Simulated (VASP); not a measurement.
# ZrTiN2 (P1) in VASP: further runs

Runs on ZrTiN2. Level: r2SCAN. Tasks: single point.

Program: VASP 6.6.1. These are calculated values, not measurements. Logs are shortened: lines on timing, memory, paths and dates and some standing lists are left out, and cuts for length are marked.

**1. The crystal as given**

The typed cell holds 4 atoms: a = 3.153 Å, b = 3.153 Å, c = 4.452 Å, α = 90.00°, β = 90.00°, γ = 90.00°.

The cell comes from a database or a generator and needn't be the stable form of this composition.

**2. Single point, r2SCAN**

File POSCAR:

```
ZrTiN2
1.0
    3.1534666346      0.0000000000      0.0000000000
    0.0000000000      3.1534666346      0.0000000000
    0.0000000000      0.0000000000      4.4522148109
Zr Ti N
1 1 2
Direct
    0.0034700000      0.9957600000      0.9929000000
    0.4864900000      0.5026800000      0.5056400000
    0.0114700000      0.9995200000      0.5016400000
    0.4962700000      0.5006900000      0.9952100000
```

File INCAR.step1:

```
SYSTEM = ZrTiN2
ALGO = Normal ; EDIFF = 1E-4
ENCUT = 520 ; GGA = PE
ISMEAR = -1 ; LASPH = .TRUE.
LCHARG = .FALSE. ; LREAL = .FALSE.
LWAVE = .TRUE. ; NBANDS = 25
NELM = 80 ; PREC = Accurate
SIGMA = 0.15
```

File INCAR.step2:

```
SYSTEM = ZrTiN2
ALGO = Normal ; EDIFF = 1E-7
ENCUT = 520 ; ISIF = 2
ISMEAR = -1 ; ISTART = 1
LASPH = .TRUE. ; LCHARG = .FALSE.
LMIXTAU = .TRUE. ; LREAL = .FALSE.
LWAVE = .FALSE. ; METAGGA = R2SCAN
NBANDS = 25 ; NELM = 80
PREC = Accurate ; SIGMA = 0.15
```

File KPOINTS:

```
k-points
0
G
  5 5 4
  0 0 0
```

Potentials or basis: VASP PAW PBE potentials, release 64 (Zr_sv, Ti_sv, N).

Started as:

```
$ cat potpaw_PBE.64/Zr_sv/POTCAR potpaw_PBE.64/Ti_sv/POTCAR potpaw_PBE.64/N/POTCAR > POTCAR
$ cp INCAR.step1 INCAR
$ mpirun -np 1 vasp_std > vasp.out
$ cp INCAR.step2 INCAR
$ mpirun -np 1 vasp_std > vasp.out
```

OUTCAR:

```text
SYSTEM = ZrTiN2
   EDIFF = 1E-7
   ENCUT = 520
   ISIF = 2
   ISMEAR = -1
   ISTART = 1
   LASPH = .TRUE.
   LREAL = .FALSE.
   METAGGA = R2SCAN
   NELM = 80
   PREC = Accurate

 ion  position               nearest neighbor table
   1  0.003  0.996  0.993-   3 2.19   4 2.20   4 2.22   4 2.24   4 2.26   3 2.27   2 3.07   2 3.10
                             2 3.13   2 3.15   2 3.15   2 3.18   2 3.21   2 3.23
   2  0.486  0.503  0.506-   3 2.17   4 2.18   3 2.18   4 2.27   3 2.28   3 2.29   1 3.07   1 3.10
                             1 3.13   1 3.15   1 3.15   1 3.18   1 3.21   1 3.23
   3  0.011  1.000  0.502-   2 2.17   2 2.18   1 2.19   1 2.27   2 2.28   2 2.29
   4  0.496  0.501  0.995-   2 2.18   1 2.20   1 2.22   1 2.24   1 2.26   2 2.27

  LATTYP: Found a simple tetragonal cell.
 ALAT       =     3.1534666346
 C/A-ratio  =     1.4118477621

  Lattice vectors:

 A1 = (   3.1534666346,   0.0000000000,   0.0000000000)
 A2 = (   0.0000000000,   3.1534666346,   0.0000000000)
 A3 = (   0.0000000000,   0.0000000000,   4.4522148109)

Analysis of symmetry for initial positions (statically):
=====================================================================
 Subroutine PRICEL returns:
 Original cell was already a primitive cell.

 Routine SETGRP: Setting up the symmetry group for a
 simple tetragonal supercell.

 Subroutine GETGRP returns: Found  1 space group operations
 (whereof  1 operations were pure point group operations)
 out of a pool of 16 trial point group operations.

The static configuration has the point symmetry C_1 .

Analysis of symmetry for dynamics (positions and initial velocities):
=====================================================================
 Subroutine PRICEL returns:
 Original cell was already a primitive cell.

 Routine SETGRP: Setting up the symmetry group for a
 simple tetragonal supercell.

 Subroutine GETGRP returns: Found  1 space group operations
 (whereof  1 operations were pure point group operations)
 out of a pool of 16 trial point group operations.

The dynamic configuration has the point symmetry C_1 .

 Subroutine INISYM returns: Found  1 space group operations
 (whereof  1 operations are pure point group operations),
 and found     1 'primitive' translations

----------------------------------------------------------------------------------------

                                     Primitive cell

[... 87 lines left out ...]
   ICHARG =      0    charge: 1-file 2-atom 10-const
   ISPIN  =      1    spin polarized calculation?
   LNONCOLLINEAR =      F non collinear calculations
   LSORBIT =      F    spin-orbit coupling
   LASPH  =      T    aspherical Exc in radial PAW
   ENCUT  =  520.0 eV  38.22 Ry    6.18 a.u.   5.86  5.86  8.28*2*pi/ulx,y,z
   NELM   =     80;   NELMIN=  2; NELMDL=  0     # of ELM steps
   EDIFF  = 0.1E-06   stopping-criterion for ELM
   LREAL  =      F    real-space projection
   EDIFFG = 0.1E-05   stopping-criterion for IOM
   NSW    =      0    number of steps for IOM
   IBRION =     -1    ionic relax: 0-MD 1-quasi-New 2-CG
   NFREE  =      0    steps in history (QN), initial steepest desc. (CG)
   ISIF   =      2    stress and relaxation
   ISYM   =      2    0-nonsym 1-usesym 2-fastsym
   POTIM  = 0.5000    time-step for ionic-motion
   TEBEG  =    0.0;   TEEND  =   0.0 temperature during run
   PSTRESS=    0.0 pullay stress
   NELECT =      34.0000    total number of electrons
   NUPDOWN=      -1.0000    fix difference up-down
   EMIN   =  10.00;   EMAX   =-10.00  energy-range for DOS
   EFERMI =   0.00;   METHOD = LEGACY
   ISMEAR =    -1;   SIGMA  =   0.15  broadening in eV -4-tet -1-fermi 0-gaus
   EFERMI_NEDOS =   21; number of points for ismear=-14 and -15
   IALGO  =     38    algorithm
   IMIX   =      4    mixing-type and parameters
     AMIX     =   0.40;   BMIX     =  1.00
     AMIX_MAG =   1.60;   BMIX_MAG =  1.00
  volume/ion in A,a.u.               =      11.07        74.69
  Fermi-wavevector in a.u.,A,eV,Ry     =   1.499168  2.833017 30.579153  2.247504
  Thomas-Fermi vector in A             =   2.610833
   LORBIT       =      0    0 simple, 1 ext, 2 COOP (PROOUT), +10 PAW based schemes
   METAGGA = R2SCAN    functional components
   LHFCALC =     F    Hartree Fock is set to
   AEXX    =    0.0000 exact exchange contribution
   IVDW    =     0    specifies the selected vdW correction
   LEPSILON=     F    determine dielectric tensor
   LRPA    =     F    only Hartree local field effects (RPA)
 non-spin polarized calculation
  energy-cutoff  :      520.00
  volume of cell :       44.27
 maximum number of plane-waves:      1208
   NGX = 11   NGY = 11   NGZ = 17

 number of electron      34.0000000 magnetization

 Free energy of the ion-electron system (eV)
  ---------------------------------------------------
  ext. energy  EPLUGINS =         0.00000000
  ---------------------------------------------------
  free energy    TOTEN  =       -61.58601661 eV

  energy without entropy =      -61.47621837  energy(sigma->0) =      -61.53111749

 E-fermi :  11.5101     XC(G=0): -13.3867

 val. band max:       11.3340808949   @ k =   0.2000   0.0000   0.0000
 cond. band min:      11.5710182453   @ k =   0.2000   0.2000   0.0000
 fundamental gap:      0.2369373504
 Fermi energy:        11.5100857563

 k-point     1 :       0.0000    0.0000    0.0000
  band No.  band energies     occupation
      1     -48.8947      2.00000
      2     -39.5871      2.00000
      3     -24.1255      2.00000
      4     -24.0459      2.00000
      5     -24.0450      2.00000
      6     -17.0974      2.00000
[... 661 lines left out ...]
     24      15.2415      0.00000
     25      16.1827      0.00000

 [... further k-points ...]
[... 5 lines left out ...]
  --------------------------------------------------------------------------------------
  -------------------------------------------------------------------------------------
  Total       -0.7037553     -0.7252701     -0.2416694     -0.0369297      0.0137798     -0.0324945
  in kB      -25.4671086    -26.2456757     -8.7454013     -1.3363929      0.4986553     -1.1758927
  external PRESSURE =     -20.1527285 kB  Pullay stress =       0.0000000 kB

 VOLUME and BASIS-vectors are now :
 -----------------------------------------------------------------------------
  energy-cutoff  :      520.00
  volume of cell :       44.27
      direct lattice vectors                 reciprocal lattice vectors
     3.153466635  0.000000000  0.000000000     0.317111330  0.000000000  0.000000000
     0.000000000  3.153466635  0.000000000     0.000000000  0.317111330  0.000000000
     0.000000000  0.000000000  4.452214811     0.000000000  0.000000000  0.224607312

 POSITION                                       TOTAL-FORCE (eV/Angst)
 -----------------------------------------------------------------------------------
      0.01094      3.14010      4.42060        -0.276662      0.243359      0.582925
      1.53413      1.58518      2.25122         0.403922     -0.085453     -0.427686
      0.03617      3.15195      2.23341        -0.327311     -0.008019     -0.314240
      1.56497      1.57891      4.43089         0.200051     -0.149888      0.159001
 -----------------------------------------------------------------------------------
    total drift:                                0.001605      0.000648      0.004097

  FREE ENERGIE OF THE ION-ELECTRON SYSTEM (eV)
  ---------------------------------------------------
  free  energy   TOTEN  =       -61.5860166091 eV

  energy  without entropy=      -61.4762183718  energy(sigma->0) =      -61.53111749
```

OUTCAR.step1:

```text
SYSTEM = ZrTiN2
   EDIFF = 1E-4
   ENCUT = 520
   GGA = PE
   ISMEAR = -1
   LASPH = .TRUE.
[... 903 lines left out ...]
      1.53413      1.58518      2.25122         0.383568     -0.082703     -0.408675
      0.03617      3.15195      2.23341        -0.305928     -0.007668     -0.313949
      1.56497      1.57891      4.43089         0.197679     -0.147954      0.153174
 -----------------------------------------------------------------------------------
    total drift:                               -0.001233      0.000138     -0.000588

  FREE ENERGIE OF THE ION-ELECTRON SYSTEM (eV)
  ---------------------------------------------------
  free  energy   TOTEN  =       -39.7612057389 eV

  energy  without entropy=      -39.6483964183  energy(sigma->0) =      -39.70480108
```

Wall time 2.7 min (1 thread of AMD EPYC 9R45 (Zen 5), shared host); peak memory 0.17 GiB.

Results:

```
Free energy            : -61.5860 eV
Pressure               : -2.0 GPa
Largest force          : 0.690 eV/Å
Band gap on the k mesh : none (metal or under the smearing width)
```

Forces on the atoms (eV/Å):
```
Zr  -0.277  0.243  0.583
Ti   0.404 -0.085 -0.428
N   -0.327 -0.008 -0.314
N    0.200 -0.150  0.159
```

Stress tensor (GPa, compression positive):
```
-2.55 -0.13 -0.12
-0.13 -2.62  0.05
-0.12  0.05 -0.87
```

Caveat: the k mesh is coarse (spacing up to 0.40 Å⁻¹), so the values aren't converged; the PAW data sets were made with another functional, which shifts forces and pressure a little.

**3. Single point, r2SCAN**

This run uses another cell than the first one, of 11.12 Å³/atom, 1.005 times its volume.

File POSCAR:

```
ZrTiN2
1.0
    3.1587400000      0.0000000000      0.0000000000
    0.0000000000      3.1587400000      0.0000000000
    0.0000000000      0.0000000000      4.4596600000
Zr Ti N
1 1 2
Direct
    0.0034700000      0.9957600000      0.9929000000
    0.4864900000      0.5026800000      0.5056400000
    0.0114700000      0.9995200000      0.5016400000
    0.4962700000      0.5006900000      0.9952100000
```

File INCAR.step1:

```
SYSTEM = ZrTiN2
ALGO = Normal
EDIFF = 1E-4
ENCUT = 520
GGA = PE
ISMEAR = -1
LASPH = .TRUE.
LCHARG = .FALSE.
LREAL = .FALSE.
LWAVE = .TRUE.
NBANDS = 25
NELM = 60
PREC = Accurate
SIGMA = 0.15
```

File INCAR.step2:

```
SYSTEM = ZrTiN2
ALGO = Normal
EDIFF = 1E-6
ENCUT = 520
ISIF = 2
ISMEAR = -1
ISTART = 1
LASPH = .TRUE.
LCHARG = .FALSE.
LMIXTAU = .TRUE.
LREAL = .FALSE.
LWAVE = .FALSE.
METAGGA = R2SCAN
NBANDS = 25
NELM = 60
PREC = Accurate
SIGMA = 0.15
```

KPOINTS is that of step 2.

Potentials or basis: VASP PAW PBE potentials, release 64 (Zr_sv, Ti_sv, N).

Started as:

```
$ cat potpaw_PBE.64/Zr_sv/POTCAR potpaw_PBE.64/Ti_sv/POTCAR potpaw_PBE.64/N/POTCAR > POTCAR
$ cp INCAR.step1 INCAR
$ mpirun -np 1 vasp_std > vasp.out
$ cp INCAR.step2 INCAR
$ mpirun -np 1 vasp_std > vasp.out
```

It took 2.1 min on 1 thread of AMD EPYC 9R45 (Zen 5), shared host; peak memory 0.17 GiB.

It converged, with:

- Free energy: -61.5826 eV
- Pressure: -3.3 GPa
- Largest force: 0.673 eV/Å
- Band gap on the k mesh: none (metal or under the smearing width)

Forces in eV/Å, atoms in the order of the input:
```
Zr  -0.269  0.239  0.569
Ti   0.391 -0.083 -0.417
N   -0.317 -0.009 -0.304
N    0.195 -0.146  0.152
```

Stress tensor (GPa, compression positive):
```
-3.82 -0.13 -0.12
-0.13 -3.90  0.05
-0.12  0.05 -2.18
```

Levels at points of the mesh, in eV from the Fermi level:
| k point | band 14 | band 15 | band 16 | band 17 | band 18 | band 19 | band 20 | band 21 |
| --- | --- | --- | --- | --- | --- | --- | --- | --- |
| (0.00, 0.00, 0.00) | -3.22 | -2.68 | -2.60 | -2.48 | -0.46 | -0.43 | -0.34 | 0.79 |
| (0.00, 0.00, 0.50) | -3.67 | -3.51 | -3.48 | -2.15 | -1.59 | 0.91 | 1.33 | 1.34 |

Caveat: the k mesh is coarse (spacing up to 0.40 Å⁻¹), so the values aren't converged; the PAW data sets were made with another functional, which shifts forces and pressure a little.

**4. Single point, r2SCAN**

This run uses another cell than the first one, of 11.12 Å³/atom, 1.005 times its volume.

POSCAR, as its differences from that of step 3:

```diff
@@ -11,2 +11,2 @@
     0.0114700000      0.9995200000      0.5016400000
-    0.4962700000      0.5006900000      0.9952100000
+    0.4962700000      0.5006900000      0.9961069294
```

File INCAR.step1:

```
SYSTEM = ZrTiN2
ALGO = Normal ; EDIFF = 1E-4
ENCUT = 520 ; GGA = PE
ISMEAR = -1 ; LASPH = .TRUE.
LCHARG = .FALSE. ; LREAL = .FALSE.
LWAVE = .TRUE. ; NBANDS = 25
NELM = 60 ; PREC = Accurate
SIGMA = 0.15
```

File INCAR.step2:

```
SYSTEM = ZrTiN2
ALGO = Normal ; EDIFF = 1E-7
ENCUT = 520 ; ISIF = 2
ISMEAR = -1 ; ISTART = 1
LASPH = .TRUE. ; LCHARG = .FALSE.
LMIXTAU = .TRUE. ; LREAL = .FALSE.
LWAVE = .FALSE. ; METAGGA = R2SCAN
NBANDS = 25 ; NELM = 60
PREC = Accurate ; SIGMA = 0.15
```

KPOINTS is that of step 3.

Started as:

```
$ cat potpaw_PBE.64/Zr_sv/POTCAR potpaw_PBE.64/Ti_sv/POTCAR potpaw_PBE.64/N/POTCAR > POTCAR
$ cp INCAR.step1 INCAR
$ mpirun -np 1 vasp_std > vasp.out
$ cp INCAR.step2 INCAR
$ mpirun -np 1 vasp_std > vasp.out
```

Run time: 2.6 min. Hardware: 1 thread of AMD EPYC 9R45 (Zen 5), shared host; peak memory 0.17 GiB.

It converged, with:

```yaml
Free_energy: -61.5832 eV
Pressure: -3.3 GPa
Largest_force: 0.688 eV/Å
Band_gap_on_the_k_mesh: none (metal or under the smearing width)
```

Forces on the atoms (eV/Å):
```
Zr  -0.269  0.239  0.586
Ti   0.391 -0.083 -0.401
N   -0.317 -0.009 -0.302
N    0.195 -0.146  0.117
```

Stress tensor (GPa, compression positive):
```
-3.83 -0.13 -0.11
-0.13 -3.91  0.05
-0.11  0.05 -2.21
```

Levels at points of the mesh, in eV from the Fermi level:
```csv
k point,band 13,band 14,band 15,band 16,band 17,band 18,band 19,band 20,band 21,band 22
"(0.00, 0.00, 0.00)",-3.47,-3.22,-2.68,-2.60,-2.47,-0.46,-0.43,-0.34,0.79,0.92
"(0.00, 0.00, 0.50)",-3.73,-3.67,-3.51,-3.47,-2.15,-1.59,0.91,1.33,1.34,2.57
```

Caveat: the k mesh is coarse (spacing up to 0.40 Å⁻¹), so the values aren't converged; the PAW data sets were made with another functional, which shifts forces and pressure a little.
